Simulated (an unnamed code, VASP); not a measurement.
# GaSe: VASP beside the unnamed code

Aim: how closely do two programs agree when they are given the same cell, functional and k mesh? Of the first pair: The cell is taken from a series of runs on this material, whose earlier steps may have relaxed, scaled, displaced or heated it; both programs get it as it stands.

Program: the unnamed code. Level of theory: plane waves, with VASP 6.6.1 beside it; PBEsol. Results are calculated unless marked as measured.

**1. Starting point**

The structure is trigonal, space group R3m (No. 160). The conventional cell has a = 3.747 Å, b = 3.747 Å, c = 24.501 Å, α = 90.00°, β = 90.00°, γ = 120.00°. Nearest to Ga lie 1 Ga at 2.43 Å and 3 Se at 2.46 Å. Nearest to Se lie 3 Ga at 2.46 Å. Nearest to Se lie 3 Ga at 2.46 Å. Farther neighbours and most contacts between anions are not listed.

Structure file:

```cif
data_structure
_symmetry_space_group_name_H-M 'P 1'
_symmetry_Int_Tables_number 1
_cell_length_a 8.4486
_cell_length_b 8.4486
_cell_length_c 8.4486
_cell_angle_alpha 25.625
_cell_angle_beta 25.625
_cell_angle_gamma 25.625
_cell_volume 99.31
loop_
_atom_site_label
_atom_site_type_symbol
_atom_site_fract_x
_atom_site_fract_y
_atom_site_fract_z
_atom_site_occupancy
Ga1 Ga 0.95019 0.95019 0.95019 1
Ga2 Ga 0.04946 0.04946 0.04946 1
Se3 Se 0.23571 0.23571 0.23571 1
Se4 Se 0.43063 0.43063 0.43063 1
```

**2. VASP: relaxation of cell and atoms, PBEsol**

The relaxed volume is the usual yardstick between codes: in a stiff, nearly cubic crystal its relative difference is about their pressure difference at one cell divided by the bulk modulus.

Lines of VASP's logs that name or quote its potential files are left out.

INCAR reads:

```
SYSTEM = GaSe
PREC = Accurate
ENCUT = 500
EDIFF = 1E-07
NELM = 120
ISMEAR = 0
SIGMA = 0.01
LREAL = .FALSE.
ALGO = Normal
GGA = PS
NBANDS = 25
LORBIT = 11
LWAVE = .FALSE.
LCHARG = .FALSE.
ISIF = 3
IBRION = 2
NSW = 80
EDIFFG = -0.005
LASPH = .TRUE.
GGA_COMPAT = .FALSE.
NELMIN = 4
EFERMI = MIDGAP
KPAR = 2
```

POSCAR reads:

```
GaSe
1.0
    1.8735720000      1.0817070000      8.1669320000
   -1.8735720000      1.0817070000      8.1669320000
    0.0000000000     -2.1634150000      8.1669320000
Ga Se
2 2
Direct
    0.9501917239      0.9501917239      0.9501912846
    0.0494630128      0.0494630128      0.0494629900
    0.2357120924      0.2357120924      0.2357119834
    0.4306333813      0.4306333813      0.4306331822
```

KPOINTS reads:

```
Automatic mesh
0
Gamma
9 9 9
0 0 0
```

The projector-augmented-wave data sets are Ga_d and Se (PBE family, release 64).

Launch:

```
> mpirun -np 2 vasp_std
```

Numbers of over 12 decimals in the logs are rounded to 6 here.

Log:

```text
[banner, memory and clock lines left out]
running    2 mpi-ranks, on    1 nodes
 distrk:  each k-point on    1 cores,    2 groups
 distr:  one band on    1 cores,    1 groups

 POSCAR found type information on POSCAR GaSe
 POSCAR found :  2 types and       4 ions
|                                                                             |
|               ----> ADVICE to this user running VASP <----                  |
|                                                                             |
|     You enforced a specific xc type in the INCAR file but a different       |
|     [... a line on the potential file left out ...]
|     I HOPE YOU KNOW WHAT YOU ARE DOING!                                     |
|                                                                             |

 LDA part: xc-table for (Slater+PW92), standard interpolation
 POSCAR, INCAR and KPOINTS ok, starting setup
 FFT: planning ... GRIDC
 FFT: planning ... GRID_SOFT
 FFT: planning ... GRID
 WAVECAR not read
 entering main loop
       N       E                     dE             d eps       ncg     rms          rms(c)
DAV:   1     0.271150582262E+03    0.27115E+03   -0.17824E+04  4275   0.204E+03
DAV:   2     0.165872243302E+02   -0.25456E+03   -0.24780E+03  4698   0.451E+02
DAV:   3    -0.158502314322E+02   -0.32437E+02   -0.31914E+02  5485   0.132E+02
DAV:   4    -0.169079028048E+02   -0.10577E+01   -0.10557E+01  4803   0.257E+01
DAV:   5    -0.169299132313E+02   -0.22010E-01   -0.21998E-01  5465   0.342E+00    0.525E+00
DAV:   6    -0.166808400952E+02    0.24907E+00   -0.41508E-01  6306   0.134E+01    0.318E+00
DAV:   7    -0.166241573035E+02    0.56683E-01   -0.23320E-01  5170   0.367E+00    0.643E-01
DAV:   8    -0.166248470003E+02   -0.68970E-03   -0.31955E-02  4660   0.204E+00    0.296E-01
DAV:   9    -0.166251269712E+02   -0.27997E-03   -0.30455E-03  5284   0.582E-01    0.756E-02
DAV:  10    -0.166251036569E+02    0.23314E-04   -0.64090E-04  4652   0.212E-01    0.300E-02
DAV:  11    -0.166251559683E+02   -0.52311E-04   -0.12698E-04  5058   0.155E-01    0.179E-02
DAV:  12    -0.166251638681E+02   -0.78998E-05   -0.16935E-05  5036   0.129E-01    0.123E-02
DAV:  13    -0.166251658340E+02   -0.19659E-05   -0.49360E-06  4908   0.457E-02    0.435E-03
DAV:  14    -0.166251662036E+02   -0.36956E-06   -0.18449E-06  5044   0.208E-02    0.751E-04
DAV:  15    -0.166251662792E+02   -0.75623E-07   -0.39998E-07  4602   0.211E-02
   1 F= -.16625166E+02 E0= -.16625166E+02  d E =-.166252E+02
 curvature:   0.00 expect dE= 0.000E+00 dE for cont linesearch  0.000E+00
 trial: gam= 0.00000 g(F)=  0.968E-04 g(S)=  0.111E-03 ort = 0.000E+00 (trialstep = 0.100E+01)
 search vector abs. value=  0.208E-03
 bond charge predicted
       N       E                     dE             d eps       ncg     rms          rms(c)
DAV:   1    -0.166261870350E+02   -0.10208E-02   -0.28554E-02  5552   0.227E+00    0.208E-01
DAV:   2    -0.166254480891E+02    0.73895E-03   -0.40970E-03  5437   0.963E-01    0.915E-02
DAV:   3    -0.166252374556E+02    0.21063E-03   -0.54255E-04  7000   0.274E-01    0.252E-02
DAV:   4    -0.166252141389E+02    0.23317E-04   -0.71052E-05  4821   0.641E-02    0.115E-02
DAV:   5    -0.166252106879E+02    0.34510E-05   -0.30696E-06  6132   0.164E-02    0.519E-03
DAV:   6    -0.166252097563E+02    0.93165E-06   -0.21544E-06  5184   0.180E-02    0.796E-04
DAV:   7    -0.166252097409E+02    0.15424E-07   -0.86033E-08  2518   0.532E-03
   2 F= -.16625210E+02 E0= -.16625210E+02  d E =-.434617E-04
 trial-energy change:   -0.000043  1 .order   -0.000040   -0.000208    0.000128
 step:   0.6338(harm=  0.6192)  dis= 0.00074  next Energy=   -16.625233 (dE=-0.667E-04)
 bond charge predicted
       N       E                     dE             d eps       ncg     rms          rms(c)
DAV:   1    -0.166253637720E+02   -0.15402E-03   -0.38121E-03  5533   0.824E-01    0.762E-02
DAV:   2    -0.166252644227E+02    0.99349E-04   -0.54874E-04  5432   0.357E-01    0.335E-02
DAV:   3    -0.166252370726E+02    0.27350E-04   -0.72668E-05  7075   0.997E-02    0.940E-03
DAV:   4    -0.166252342682E+02    0.28044E-05   -0.89920E-06  4818   0.224E-02    0.426E-03
DAV:   5    -0.166252339255E+02    0.34263E-06   -0.38737E-07  4821   0.547E-03    0.200E-03
DAV:   6    -0.166252338912E+02    0.34323E-07   -0.24676E-07  3680   0.658E-03
   3 F= -.16625234E+02 E0= -.16625234E+02  d E =-.676120E-04
 curvature:  -0.31 expect dE=-0.619E-07 dE for cont linesearch -0.254E-08
 trial: gam= 0.00726 g(F)=  0.104E-06 g(S)=  0.963E-07 ort =-0.131E-05 (trialstep = 0.927E+00)
 search vector abs. value=  0.192E-06
 reached required accuracy - stopping structural energy minimisation
```

From OUTCAR (step 2):

```text
ion  position               nearest neighbor table
   1  0.950  0.950  0.950-   2 2.43   3 2.46   3 2.46   3 2.46
   2  0.049  0.049  0.049-   1 2.43   4 2.46   4 2.46   4 2.46
   3  0.236  0.236  0.236-   1 2.46   1 2.46   1 2.46
   4  0.431  0.431  0.431-   2 2.46   2 2.46   2 2.46

  LATTYP: Found a trigonal (rhomboedric) cell.
 ALAT       =     8.4486176600
 COS(alpha) =     0.9016443142

 Subroutine GETGRP returns: Found  6 space group operations
 (whereof  6 operations were pure point group operations)

The static configuration has the point symmetry C_3v.

 Found     85 irreducible k-points:

   k-points           NKPTS =     85   k-points in BZ     NKDIM =     85   number of bands    NBANDS=     25

   dimension x,y,z NGX =    64 NGY =   64 NGZ =   64
   dimension x,y,z NGXF=   128 NGYF=  128 NGZF=  128

   ENCUT  =  500.0 eV  36.75 Ry    6.06 a.u.  15.40 15.40 15.40*2*pi/ulx,y,z

   NELECT =      38.0000    total number of electrons

 k-points in reciprocal lattice and weights: Automatic mesh
   0.00000000  0.00000000  0.00000000       0.001
   0.11111111  0.00000000  0.00000000       0.008
   0.22222222 -0.00000000  0.00000000       0.008
   0.33333333  0.00000000 -0.00000000       0.008
   0.44444444 -0.00000000  0.00000000       0.008
   0.11111111  0.11111111  0.00000000       0.008
   0.22222222  0.11111111  0.00000000       0.016
   0.33333333  0.11111111  0.00000000       0.016
   0.44444444  0.11111111  0.00000000       0.016
[...]
0.44444444  0.44444444  0.44444444       0.003
  -0.44444444  0.44444444  0.44444444       0.008

 average (electrostatic) potential at core
       1 -67.0643       2 -67.0644       3 -55.1023       4 -55.1038

 E-fermi :   3.5605

 k-point     1 :       0.0000    0.0000    0.0000
  band No.  band energies     occupation
    ...
     15       1.5838      2.00000
     16       1.8482      2.00000
     17       1.8482      2.00000
     18       1.9012      2.00000
     19       1.9012      2.00000
     20       4.9529      0.00000
     21       5.3561      0.00000
     22       7.1719      0.00000
     23       7.1719      0.00000
     24       8.5108      0.00000
    ...

 k-point     2 :       0.1111    0.0000    0.0000
  band No.  band energies     occupation
    ...
     15       0.7283      2.00000
     16       1.2547      2.00000
     17       1.6351      2.00000
     18       1.7146      2.00000
     19       1.9372      2.00000
     20       5.5176      0.00000
     21       5.9456      0.00000
     22       6.7518      0.00000
     23       7.4030      0.00000
     24       8.1663      0.00000
    ...

 k-point     3 :       0.2222   -0.0000    0.0000
  band No.  band energies     occupation
    ...
     15      -0.6066      2.00000
     16       0.6875      2.00000
     17       1.1876      2.00000
     18       1.2940      2.00000
     19       2.0155      2.00000
     20       5.1764      0.00000
     21       5.6520      0.00000
     22       7.4497      0.00000
     23       7.7782      0.00000
     24       7.8042      0.00000
    ...

  Total       -0.0012269     -0.0012269      0.0022299      0.0000000     -0.0000000      0.0000000
  in kB       -0.0197691     -0.0197691      0.0359318      0.0000000     -0.0000000      0.0000000
  external PRESSURE =      -0.0012022 kB  Pullay stress =       0.0000000 kB

  energy-cutoff  :      500.00
  volume of cell :       99.43
      direct lattice vectors                 reciprocal lattice vectors
     1.874481154  1.082231900  8.169019212     0.266740479  0.154002682  0.040804578
    -1.874481154  1.082231900  8.169019212    -0.266740479  0.154002682  0.040804578
     0.000000000 -2.164464801  8.169019212     0.000000000 -0.308005364  0.040804560

 POSITION                                       TOTAL-FORCE (eV/Angst)
 -----------------------------------------------------------------------------------
      0.00000     -0.00000     23.28714         0.000000      0.000000     -0.000763
      0.00000     -0.00000      1.21145        -0.000000     -0.000000      0.000731
      0.00000      0.00000      5.77598        -0.000000      0.000000     -0.000704
      0.00000     -0.00000     10.55418        -0.000000     -0.000000      0.000735
 -----------------------------------------------------------------------------------
    total drift:                               -0.000000     -0.000554      0.000187

  FREE ENERGIE OF THE ION-ELECTRON SYSTEM (eV)
  ---------------------------------------------------
  free  energy   TOTEN  =       -16.6252338912 eV

  energy  without entropy=      -16.6252338912  energy(sigma->0) =      -16.62523389

 reached required accuracy - stopping structural energy minimisation

 total charge
# of ion       s       p       d       tot
------------------------------------------
    1        0.897   0.752   9.995  11.644
    2        0.897   0.752   9.995  11.644
    3        1.470   2.346   0.031   3.848
    4        1.471   2.346   0.031   3.848
--------------------------------------------------
tot          4.735   6.196  20.052  30.984

[... 3 further parts left out ...]
```

CONTCAR:

```
GaSe
   1.00000000000000
     1.8744811537337946    1.0822318999566425    8.1690192120570213
    -1.8744811537337946    1.0822318999566425    8.1690192120570213
     0.0000000000000000   -2.1644648006541054    8.1690192120908716
  Ga              Se
     2     2
Direct
     0.9502219709840815    0.9502219709840815    0.9502215316840921
     0.0494328311881172    0.0494328311881172    0.0494328083881163
     0.2356865486420918    0.2356865486420918    0.2356864396420883
     0.4306588595857024    0.4306588595857024    0.4306586604857071
```

The run keeps the 6 symmetry operations of its start, so it cannot find a distortion of lower symmetry.

(Part 1 of 3 ends here.)

[Lines on the potential files, build, host, timing and source positions are cut from VASP's logs without a mark.]

[Logs are printed without paths, hosts, clocks, repeated set-up lines and the standing remarks that a program may print on its own settings, such as how far it seeks lower states.]

[Hosts, paths, dates, database ids (printed as entryN), source tags and the programs' standing remarks are cut or masked in the printed files.]

[VASP runs that did not converge can be left out without a line of their own.]
